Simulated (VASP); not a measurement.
# Band-edge properties of CdCl2 (P-4m2), part 3 of 10

Aim: the gap of CdCl2, the masses at its band edges and their response to strain. The start is a computed cell from the Materials Project.

VASP 6.6.1, plane waves and PAW; the level of theory is named at each step.

So far, least gap on mesh and path (eV): step 3 (bands on a dense mesh) 2.99.

### 5. Bands with spin-orbit coupling

This step: PBEsol, spin-orbit coupling; plane waves and PAW (Cd, Cl) (VASP 6.6.1).

Spin-orbit coupling can split and shift the band edges, more so for heavy elements, so the bands are solved again with spinors.

INCAR reads:

```
SYSTEM = CdCl2
PREC = Accurate
ENCUT = 400
EDIFF = 1E-06
NELM = 100
ISMEAR = 0
SIGMA = 0.02
LREAL = .FALSE.
ALGO = Normal
GGA = PS
LNONCOLLINEAR = .TRUE.
MAGMOM = 0 0 0 0 0 0 0 0 0
NBANDS = 38
GGA_COMPAT = .FALSE.
LASPH = .TRUE.
LSORBIT = .TRUE.
LORBIT = 11
LWAVE = .FALSE.
LCHARG = .FALSE.
KPAR = 4
ISIF = 2
```

POSCAR reads:

```
CdCl2
1.0
    4.0770760000      0.0000000000      0.0000000000
    0.0000000000      4.0770760000      0.0000000000
    0.0000000000      0.0000000000      5.3465560000
Cd Cl
1 2
Direct
    0.5000000000      0.5000000000      0.5000000000
    0.0000000000      0.5000000000      0.2354569280
    0.5000000000      0.0000000000      0.7645430720
```

KPOINTS reads:

```
Automatic mesh
0
Gamma
8 8 6
0 0 0
```

KPOINTS_OPT reads:

```
Line mode
16
Line-mode
Reciprocal
  0.00000000   0.00000000   0.00000000 GAMMA
  0.00000000   0.50000000   0.00000000 X

  0.00000000   0.50000000   0.00000000 X
  0.50000000   0.50000000   0.00000000 M

  0.50000000   0.50000000   0.00000000 M
  0.00000000   0.00000000   0.00000000 GAMMA

  0.00000000   0.00000000   0.00000000 GAMMA
  0.00000000   0.00000000   0.50000000 Z

  0.00000000   0.00000000   0.50000000 Z
  0.00000000   0.50000000   0.50000000 R

  0.00000000   0.50000000   0.50000000 R
  0.50000000   0.50000000   0.50000000 A

  0.50000000   0.50000000   0.50000000 A
  0.00000000   0.00000000   0.50000000 Z

  0.00000000   0.50000000   0.00000000 X
  0.00000000   0.50000000   0.50000000 R

  0.50000000   0.50000000   0.00000000 M
  0.50000000   0.50000000   0.50000000 A
```

PAW data sets: Cd and Cl (PBE family, release 64).

On the command line:

```console
$ mpirun -np 4 vasp_ncl
```

The program printed:

```text
[... set-up lines as in an earlier step ...]
 entering main loop
       N       E                     dE             d eps       ncg     rms          rms(c)
DAV:   1     0.166835885797E+03    0.16684E+03   -0.10514E+04  6088   0.987E+02
DAV:   2     0.358879974181E+01   -0.16325E+03   -0.15803E+03  7186   0.270E+02
DAV:   3    -0.871469630974E+01   -0.12303E+02   -0.12233E+02  7176   0.745E+01
DAV:   4    -0.887036366641E+01   -0.15567E+00   -0.15556E+00  7126   0.895E+00
DAV:   5    -0.887317081067E+01   -0.28071E-02   -0.28070E-02  7360   0.120E+00    0.813E+00
DAV:   6    -0.824965551409E+01    0.62352E+00   -0.86488E-01  7752   0.154E+01    0.675E+00
DAV:   7    -0.819916652648E+01    0.50489E-01   -0.43426E-01  6900   0.507E+00    0.326E+00
DAV:   8    -0.819628422743E+01    0.28823E-02   -0.10051E-01  7152   0.387E+00    0.773E-01
DAV:   9    -0.819352872097E+01    0.27555E-02   -0.67045E-03  7132   0.132E+00    0.263E-01
DAV:  10    -0.819375994363E+01   -0.23122E-03   -0.34567E-03  6808   0.606E-01    0.114E-01
DAV:  11    -0.819395680792E+01   -0.19686E-03   -0.76356E-04  6798   0.339E-01    0.787E-02
DAV:  12    -0.819403674453E+01   -0.79937E-04   -0.78647E-05  6830   0.757E-02    0.208E-02
DAV:  13    -0.819404797879E+01   -0.11234E-04   -0.22141E-05  7076   0.477E-02    0.541E-03
DAV:  14    -0.819404909886E+01   -0.11201E-05   -0.95049E-07  5964   0.786E-03    0.405E-03
DAV:  15    -0.819404959582E+01   -0.49696E-06   -0.53761E-07  5324   0.588E-03
   1 F= -.81940496E+01 E0= -.81940496E+01  d E =-.888540E-21  mag=     0.0000     0.0000    -0.0000
 Start KPOINTS_OPT (optional k-point list driver)
k-point batch [1-80\144]
       N       E                     dE             ncg
DAV:   1     0.500948948317E+03   -0.27823E+05     6120
DAV:   2    -0.125553255951E+05   -0.13056E+05     7340
DAV:   3    -0.135135481337E+05   -0.95822E+03     7120
DAV:   4    -0.135258744251E+05   -0.12326E+02     7168
DAV:   5    -0.135260951464E+05   -0.22072E+00     7284
DAV:   6    -0.135261004544E+05   -0.53080E-02     7210
DAV:   7    -0.135261006032E+05   -0.14881E-03     7268
DAV:   8    -0.135261006072E+05   -0.39380E-05     5280
DAV:   9    -0.135261006077E+05   -0.50380E-06     4350
k-point batch [81-144\144]
       N       E                     dE             ncg
DAV:   1     0.689187961258E+04   -0.42175E+05     4936
DAV:   2    -0.308709591264E+04   -0.99790E+04     5674
DAV:   3    -0.380640388693E+04   -0.71931E+03     5882
DAV:   4    -0.381535651749E+04   -0.89526E+01     5694
DAV:   5    -0.381551429823E+04   -0.15778E+00     5914
DAV:   6    -0.381551810440E+04   -0.38062E-02     5696
DAV:   7    -0.381551821160E+04   -0.10720E-03     5954
DAV:   8    -0.381551821436E+04   -0.27648E-05     4114
DAV:   9    -0.381551821476E+04   -0.39669E-06     3542
```

Run time: 99 s. Hardware: 4 MPI ranks of Intel Xeon Platinum 8488C (Sapphire Rapids), shared host; peak memory 2.3 GiB; 6.5 min of CPU time.

From OUTCAR (step 5):

```text
   k-points           NKPTS =     80   k-points in BZ     NKDIM =     80   number of bands    NBANDS=     38

   NELECT =      26.0000    total number of electrons

 E-fermi :  -1.3606

 k-point     1 :       0.0000    0.0000    0.0000
  band No.  band energies     occupation
    ...
     22      -1.5968      1.00000
     23      -1.5072      1.00000
     24      -1.5072      1.00000
     25      -1.4840      1.00000
     26      -1.4840      1.00000
     27       1.4771      0.00000
     28       1.4771      0.00000
     29       4.4165      0.00000
     30       4.4165      0.00000
     31       6.6844      0.00000
    ...

  Total       -0.3846744     -0.3846744     -0.1212593      0.0000000      0.0000000     -0.0000000
  in kB       -6.9347704     -6.9347704     -2.1860187      0.0000000      0.0000000     -0.0000000
  external PRESSURE =      -5.3518532 kB  Pullay stress =       0.0000000 kB

 POSITION                                       TOTAL-FORCE (eV/Angst)
 -----------------------------------------------------------------------------------
      2.03854      2.03854      2.67328         0.000000      0.000000      0.000000
      0.00000      2.03854      1.25888         0.000000     -0.000000      0.002915
      2.03854      0.00000      4.08767         0.000000      0.000000     -0.002915
 -----------------------------------------------------------------------------------
    total drift:                                0.000000      0.000000      0.000000

  FREE ENERGIE OF THE ION-ELECTRON SYSTEM (eV)
  ---------------------------------------------------
  free  energy   TOTEN  =        -8.1940495958 eV

  energy  without entropy=       -8.1940495958  energy(sigma->0) =       -8.19404960

 Spin-Orbit-Coupling matrix elements
 Ion:    1  E_soc:     -0.0540129
 Ion:    2  E_soc:     -0.0034505
 Ion:    3  E_soc:     -0.0034505

 magnetization (x)
# of ion       s       p       d       tot
------------------------------------------
    1        0.000   0.000   0.000   0.000
    2        0.000   0.000   0.000   0.000
    3        0.000   0.000   0.000   0.000
--------------------------------------------------
tot          0.000   0.000   0.000   0.000

 magnetization (y)
# of ion       s       p       d       tot
------------------------------------------
    1        0.000   0.000   0.000   0.000
    2        0.000   0.000   0.000   0.000
    3        0.000   0.000   0.000   0.000
--------------------------------------------------
tot          0.000   0.000   0.000   0.000

 magnetization (z)
# of ion       s       p       d       tot
------------------------------------------
    1        0.000   0.000   0.000   0.000
    2        0.000  -0.000   0.000  -0.000
    3        0.000  -0.000   0.000  -0.000
--------------------------------------------------
tot          0.000  -0.000   0.000  -0.000

[... 6 parts as in an earlier step ...]

[... 10 further parts left out ...]
```

LASPH is on here and off in the session's scalar semilocal runs, so a comparison with those holds both changes.

This step gave:

```yaml
scf_cycles: 15
bands: 38
irreducible_k_points: 80
free_energy_toten: -8.194 eV
fermi_energy: -1.361 eV
pressure: -0.5352 GPa
least_gap_on_mesh_and_path: 2.961 eV
least_direct_gap_on_mesh_and_path: 2.961 eV
```

The spin moment in the PAW sphere vanishes on all atoms.

On-site spin-orbit energy by atom:

```tsv
atom	on-site spin-orbit energy (eV)
Cd1	-0.0540
Cl2	-0.0035
Cl3	-0.0035
```

The electronic bands at the labelled points (eV, zero at the valence-band top; v1 is the highest filled band, c1 the lowest empty one):

```tsv
point	v4	v3	v2	v1	c1	c2	c3	c4
Γ	-0.02	-0.02	0.00	0.00	2.96	2.96	5.90	5.90
0.47 of the way	-0.37	-0.37	-0.11	-0.09	3.89	3.91	6.71	6.73
X	-0.90	-0.90	-0.26	-0.26	4.95	4.95	7.40	7.40
0.47 of the way	-1.06	-1.04	-0.43	-0.42	5.42	5.42	6.87	6.87
M	-1.21	-1.21	-0.49	-0.49	5.70	5.70	6.19	6.19
0.47 of the way	-0.70	-0.68	-0.40	-0.37	4.89	4.91	7.30	7.37
Γ	-0.02	-0.02	0.00	0.00	2.96	2.96	5.90	5.90
0.47 of the way	-0.17	-0.17	-0.12	-0.12	3.54	3.54	5.96	5.96
Z	-0.36	-0.36	-0.31	-0.31	4.37	4.37	5.81	5.81
0.53 of the way	-0.35	-0.32	-0.29	-0.27	4.43	4.44	6.88	6.99
R	-0.31	-0.31	-0.24	-0.24	4.26	4.26	7.38	7.38
0.47 of the way	-0.66	-0.61	-0.44	-0.41	5.28	5.29	7.70	7.73
A	-1.10	-1.10	-0.75	-0.75	6.18	6.18	7.51	7.51
0.53 of the way	-0.39	-0.35	-0.26	-0.23	5.01	5.04	7.48	7.65
Z	-0.36	-0.36	-0.31	-0.31	4.37	4.37	5.81	5.81
jump to X	-0.90	-0.90	-0.26	-0.26	4.95	4.95	7.40	7.40
0.47 of the way	-0.61	-0.61	-0.25	-0.25	4.63	4.63	7.43	7.43
R	-0.31	-0.31	-0.24	-0.24	4.26	4.26	7.38	7.38
jump to M	-1.21	-1.21	-0.49	-0.49	5.70	5.70	6.19	6.19
0.47 of the way	-1.21	-1.21	-0.59	-0.59	5.92	5.92	6.68	6.68
A	-1.10	-1.10	-0.75	-0.75	6.18	6.18	7.51	7.51
```

Of the projections kept (Cd, Cl), the largest for each band there; the rest of the weight can lie on other orbitals:

```tsv
point	v4	v3	v2	v1	c1	c2	c3	c4
Γ	Cl 0.91	Cl 0.91	Cl 0.91	Cl 0.91	Cd 0.54	Cd 0.54	Cd 0.87	Cd 0.87
X	Cl 0.81	Cl 0.81	Cl 0.97	Cl 0.97	Cd 0.54	Cd 0.54	Cl 0.67	Cl 0.67
M	Cl 0.92	Cl 0.92	Cl 1.00	Cl 1.00	Cd 0.65	Cd 0.65	Cd 0.69	Cd 0.69
Γ	Cl 0.91	Cl 0.91	Cl 0.91	Cl 0.91	Cd 0.54	Cd 0.54	Cd 0.87	Cd 0.87
Z	Cl 0.92	Cl 0.92	Cl 0.92	Cl 0.92	Cl 0.55	Cl 0.55	Cd 0.64	Cd 0.64
R	Cl 0.95	Cl 0.95	Cl 0.97	Cl 0.97	Cd 0.66	Cd 0.66	Cl 0.61	Cl 0.61
```

### 6. Effective masses with spin-orbit coupling

The masses are taken again with the coupling, at the edges of the step before.

Changes to INCAR since step 5:

```diff
@@ -3,3 +3,3 @@
 ENCUT = 400
-EDIFF = 1E-06
+EDIFF = 1E-08
 NELM = 100
@@ -20,2 +20 @@
 KPAR = 4
-ISIF = 2
```

POSCAR is that of step 5.

KPOINTS is that of step 5.

KPOINTS_OPT reads:

```
points round the band edges
26
Reciprocal
  0.0000000000   0.0000000000   0.0000000000 1
  0.0000000000   0.0000000000   0.0000000000 1
 -0.0051910944   0.0000000000   0.0000000000 1
  0.0051910944   0.0000000000   0.0000000000 1
  0.0000000000  -0.0051910944   0.0000000000 1
  0.0000000000   0.0051910944   0.0000000000 1
  0.0000000000   0.0000000000  -0.0068074465 1
  0.0000000000   0.0000000000   0.0068074465 1
 -0.0194666040   0.0000000000   0.0000000000 1
  0.0194666040   0.0000000000   0.0000000000 1
  0.0000000000  -0.0194666040   0.0000000000 1
  0.0000000000   0.0194666040   0.0000000000 1
  0.0000000000   0.0000000000  -0.0255279245 1
  0.0000000000   0.0000000000   0.0255279245 1
 -0.0051910944   0.0000000000   0.0000000000 1
  0.0051910944   0.0000000000   0.0000000000 1
  0.0000000000  -0.0051910944   0.0000000000 1
  0.0000000000   0.0051910944   0.0000000000 1
  0.0000000000   0.0000000000  -0.0068074465 1
  0.0000000000   0.0000000000   0.0068074465 1
 -0.0194666040   0.0000000000   0.0000000000 1
  0.0194666040   0.0000000000   0.0000000000 1
  0.0000000000  -0.0194666040   0.0000000000 1
  0.0000000000   0.0194666040   0.0000000000 1
  0.0000000000   0.0000000000  -0.0255279245 1
  0.0000000000   0.0000000000   0.0255279245 1
```

On the command line:

```console
$ mpirun -np 4 vasp_ncl
```

The program printed:

```text
[... set-up lines as in an earlier step ...]
 entering main loop
       N       E                     dE             d eps       ncg     rms          rms(c)
[... 13 cycles as in an earlier step ...]
DAV:  14    -0.819404910246E+01   -0.11237E-05   -0.98629E-07  7188   0.786E-03    0.401E-03
DAV:  15    -0.819404959658E+01   -0.49412E-06   -0.52721E-07  6852   0.550E-03    0.224E-03
DAV:  16    -0.819404963903E+01   -0.42452E-07   -0.10396E-07  7376   0.268E-03    0.649E-04
DAV:  17    -0.819404964923E+01   -0.10197E-07   -0.13961E-08  6280   0.936E-04    0.313E-04
DAV:  18    -0.819404965348E+01   -0.42523E-08   -0.13905E-09  5094   0.256E-04
   1 F= -.81940497E+01 E0= -.81940497E+01  d E =-.943107E-21  mag=    -0.0000    -0.0000     0.0000
 Start KPOINTS_OPT (optional k-point list driver)
k-point batch [1-26\26]
       N       E                     dE             ncg
DAV:   1     0.812513229135E+03    0.12693E+01     1992
DAV:   2    -0.349792516919E+04   -0.43104E+04     2428
DAV:   3    -0.382476288299E+04   -0.32684E+03     2240
DAV:   4    -0.382874898058E+04   -0.39861E+01     2246
DAV:   5    -0.382882266100E+04   -0.73680E-01     2346
DAV:   6    -0.382882444672E+04   -0.17857E-02     2316
DAV:   7    -0.382882449611E+04   -0.49389E-04     2366
DAV:   8    -0.382882449766E+04   -0.15495E-05     2340
DAV:   9    -0.382882449772E+04   -0.52143E-07     1982
DAV:  10    -0.382882449772E+04   -0.19181E-08     1420
```

It took 73 s on 4 MPI ranks; peak memory 2.3 GiB; 4.8 min of CPU time.

Parts of OUTCAR (step 6):

```text
   NELECT =      26.0000    total number of electrons

 E-fermi :  -1.3606

 k-point     1 :       0.0000    0.0000    0.0000
  band No.  band energies     occupation
    ...
     22      -1.5966      1.00000
     23      -1.5070      1.00000
     24      -1.5070      1.00000
     25      -1.4838      1.00000
     26      -1.4838      1.00000
     27       1.4771      0.00000
     28       1.4771      0.00000
     29       4.4165      0.00000
     30       4.4165      0.00000
     31       6.6843      0.00000
    ...

  Total       -0.3869273     -0.3869273     -0.1228857      0.0000000      0.0000000      0.0000000
  in kB       -6.9753852     -6.9753852     -2.2153394      0.0000000      0.0000000      0.0000000
  external PRESSURE =      -5.3887033 kB  Pullay stress =       0.0000000 kB

 POSITION                                       TOTAL-FORCE (eV/Angst)
 -----------------------------------------------------------------------------------
      2.03854      2.03854      2.67328        -0.000000     -0.000000      0.000000
      0.00000      2.03854      1.25888         0.000000      0.000000      0.002940
      2.03854      0.00000      4.08767        -0.000000      0.000000     -0.002940
 -----------------------------------------------------------------------------------
    total drift:                                0.000000      0.000000      0.000000

  FREE ENERGIE OF THE ION-ELECTRON SYSTEM (eV)
  ---------------------------------------------------
  free  energy   TOTEN  =        -8.1940496535 eV

  energy  without entropy=       -8.1940496535  energy(sigma->0) =       -8.19404965

 Spin-Orbit-Coupling matrix elements
 Ion:    1  E_soc:     -0.0540133
 Ion:    2  E_soc:     -0.0034505
 Ion:    3  E_soc:     -0.0034505

 magnetization (y)
# of ion       s       p       d       tot
------------------------------------------
    1        0.000  -0.000   0.000  -0.000
    2        0.000   0.000   0.000   0.000
    3       -0.000   0.000   0.000   0.000
--------------------------------------------------
tot         -0.000  -0.000   0.000  -0.000

 magnetization (z)
# of ion       s       p       d       tot
------------------------------------------
    1       -0.000   0.000  -0.000   0.000
    2       -0.000   0.000   0.000   0.000
    3       -0.000   0.000   0.000   0.000
--------------------------------------------------
tot         -0.000   0.000  -0.000   0.000

[... 10 parts as in an earlier step ...]

[... 8 further parts left out ...]
```

This step gave:

```yaml
scf_cycles: 18
pressure: -0.5389 GPa
```

The spin moment in the PAW sphere vanishes on all atoms.

On-site spin-orbit energy by atom:

```tsv
atom	on-site spin-orbit energy (eV)
Cd1	-0.0540
Cl2	-0.0035
Cl3	-0.0035
```

Central differences; holes have negative curvature; where spin-orbit coupling splits two bands linearly in k, both show the mean of their inverse masses, since the separate values hang on the step. Effective masses along the Cartesian axes:

```tsv
edge	band from the gap	direction	step (Å⁻¹)	mass (electron masses)
VBM	-1	x	0.008	-0.9382
VBM	-2	x	0.008	-0.9382
VBM	-3	x	0.008	-1.097
VBM	-4	x	0.008	-1.097
VBM	-1	y	0.008	-0.9382
VBM	-2	y	0.008	-0.9382
VBM	-3	y	0.008	-1.097
VBM	-4	y	0.008	-1.097
VBM	-1	z	0.008	-2.15
VBM	-2	z	0.008	-2.15
VBM	-3	z	0.008	-1.114
VBM	-4	z	0.008	-1.114
VBM	-1	x	0.03	-1.016
VBM	-2	x	0.03	-1.016
VBM	-3	x	0.03	-1.026
VBM	-4	x	0.03	-1.026
VBM	-1	y	0.03	-1.016
VBM	-2	y	0.03	-1.016
VBM	-3	y	0.03	-1.026
VBM	-4	y	0.03	-1.026
VBM	-1	z	0.03	-2.153
VBM	-2	z	0.03	-2.153
VBM	-3	z	0.03	-1.13
VBM	-4	z	0.03	-1.13
CBM	1	x	0.008	0.3642
CBM	2	x	0.008	0.3642
CBM	1	y	0.008	0.3642
CBM	2	y	0.008	0.3642
CBM	1	z	0.008	0.41
CBM	2	z	0.008	0.41
CBM	1	x	0.03	0.3654
CBM	2	x	0.03	0.3654
CBM	1	y	0.03	0.3654
CBM	2	y	0.03	0.3654
CBM	1	z	0.03	0.4109
CBM	2	z	0.03	0.4109
```

[end of part 3 of 10]

[Lines on the potential files, build, host, timing and source positions are cut from VASP's logs without a mark.]

[Logs are printed without paths, hosts, clocks, repeated set-up lines and the standing remarks that a program may print on its own settings, such as how far it seeks lower states.]

[Hosts, paths, dates, database ids (printed as entryN), source tags and the programs' standing remarks are cut or masked in the printed files.]

[In band tables of VASP the shares of atoms and orbitals are scaled to a sum of 1 inside the atoms' spheres.]

[Gaps and slopes under strain along one axis are those of the sampled path and mesh points; where strain splits equal valleys, another of them can be the edge.]
